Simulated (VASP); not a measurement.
HgTe has the cubic space group F-43m (No. 216), the zinc blende structure, Pearson symbol cF8. Cell: a = b = c = 6.656 Å, α = β = γ = 90.00°. Hg on 4a is coordinated by 4 Te at 2.882 Å (tetrahedral). Te on 4d is surrounded by 4 Hg at 2.882 Å (tetrahedral). (Neighbours: up to the widest gap in distance over summed covalent radii, below 1.35, at either atom; cation-cation and far metal-metal contacts left out.)
(The calculation used a cell of 2 atoms; values per cell refer to that cell.)

The numbers are results of PBE GGA, VASP's PBE PAW potentials (set 64) (plane waves; VASP), not measurements. Numerical set-up: 520 eV cut-off, 10×10×10 Γ-centred mesh, first-order Methfessel-Paxton smearing of 0.10 eV, potentials Hg Te.

Give the energy at these volumes per atom, relative to the lowest: 34.63, 35.73, 36.84, 37.94, 39.05 Å³.

16.3, 3.9, 0.0, 3.2, 12.3 meV/atom. A third-order Birch-Murnaghan fit gives B0 = 34.1 GPa and B0′ = 5.2.

Measured: bulk modulus 42.3 GPa (computed value off by -19.4 %), as given by Cormac Toher et al., Physical Review Materials (2017), arXiv:1611.05714; a 6.460 Å (computed value off by +3.0 %), as given by R. J. Cava et al., Journal of Materials Chemistry C (2013), arXiv:1302.1059. The calculation is for a static lattice, while the measured bulk modulus, a hold thermal and zero-point effects, which are part of the difference.

The compound is HgTe in the zinc blende structure. It was relaxed first, which changed the volume by +9 %.
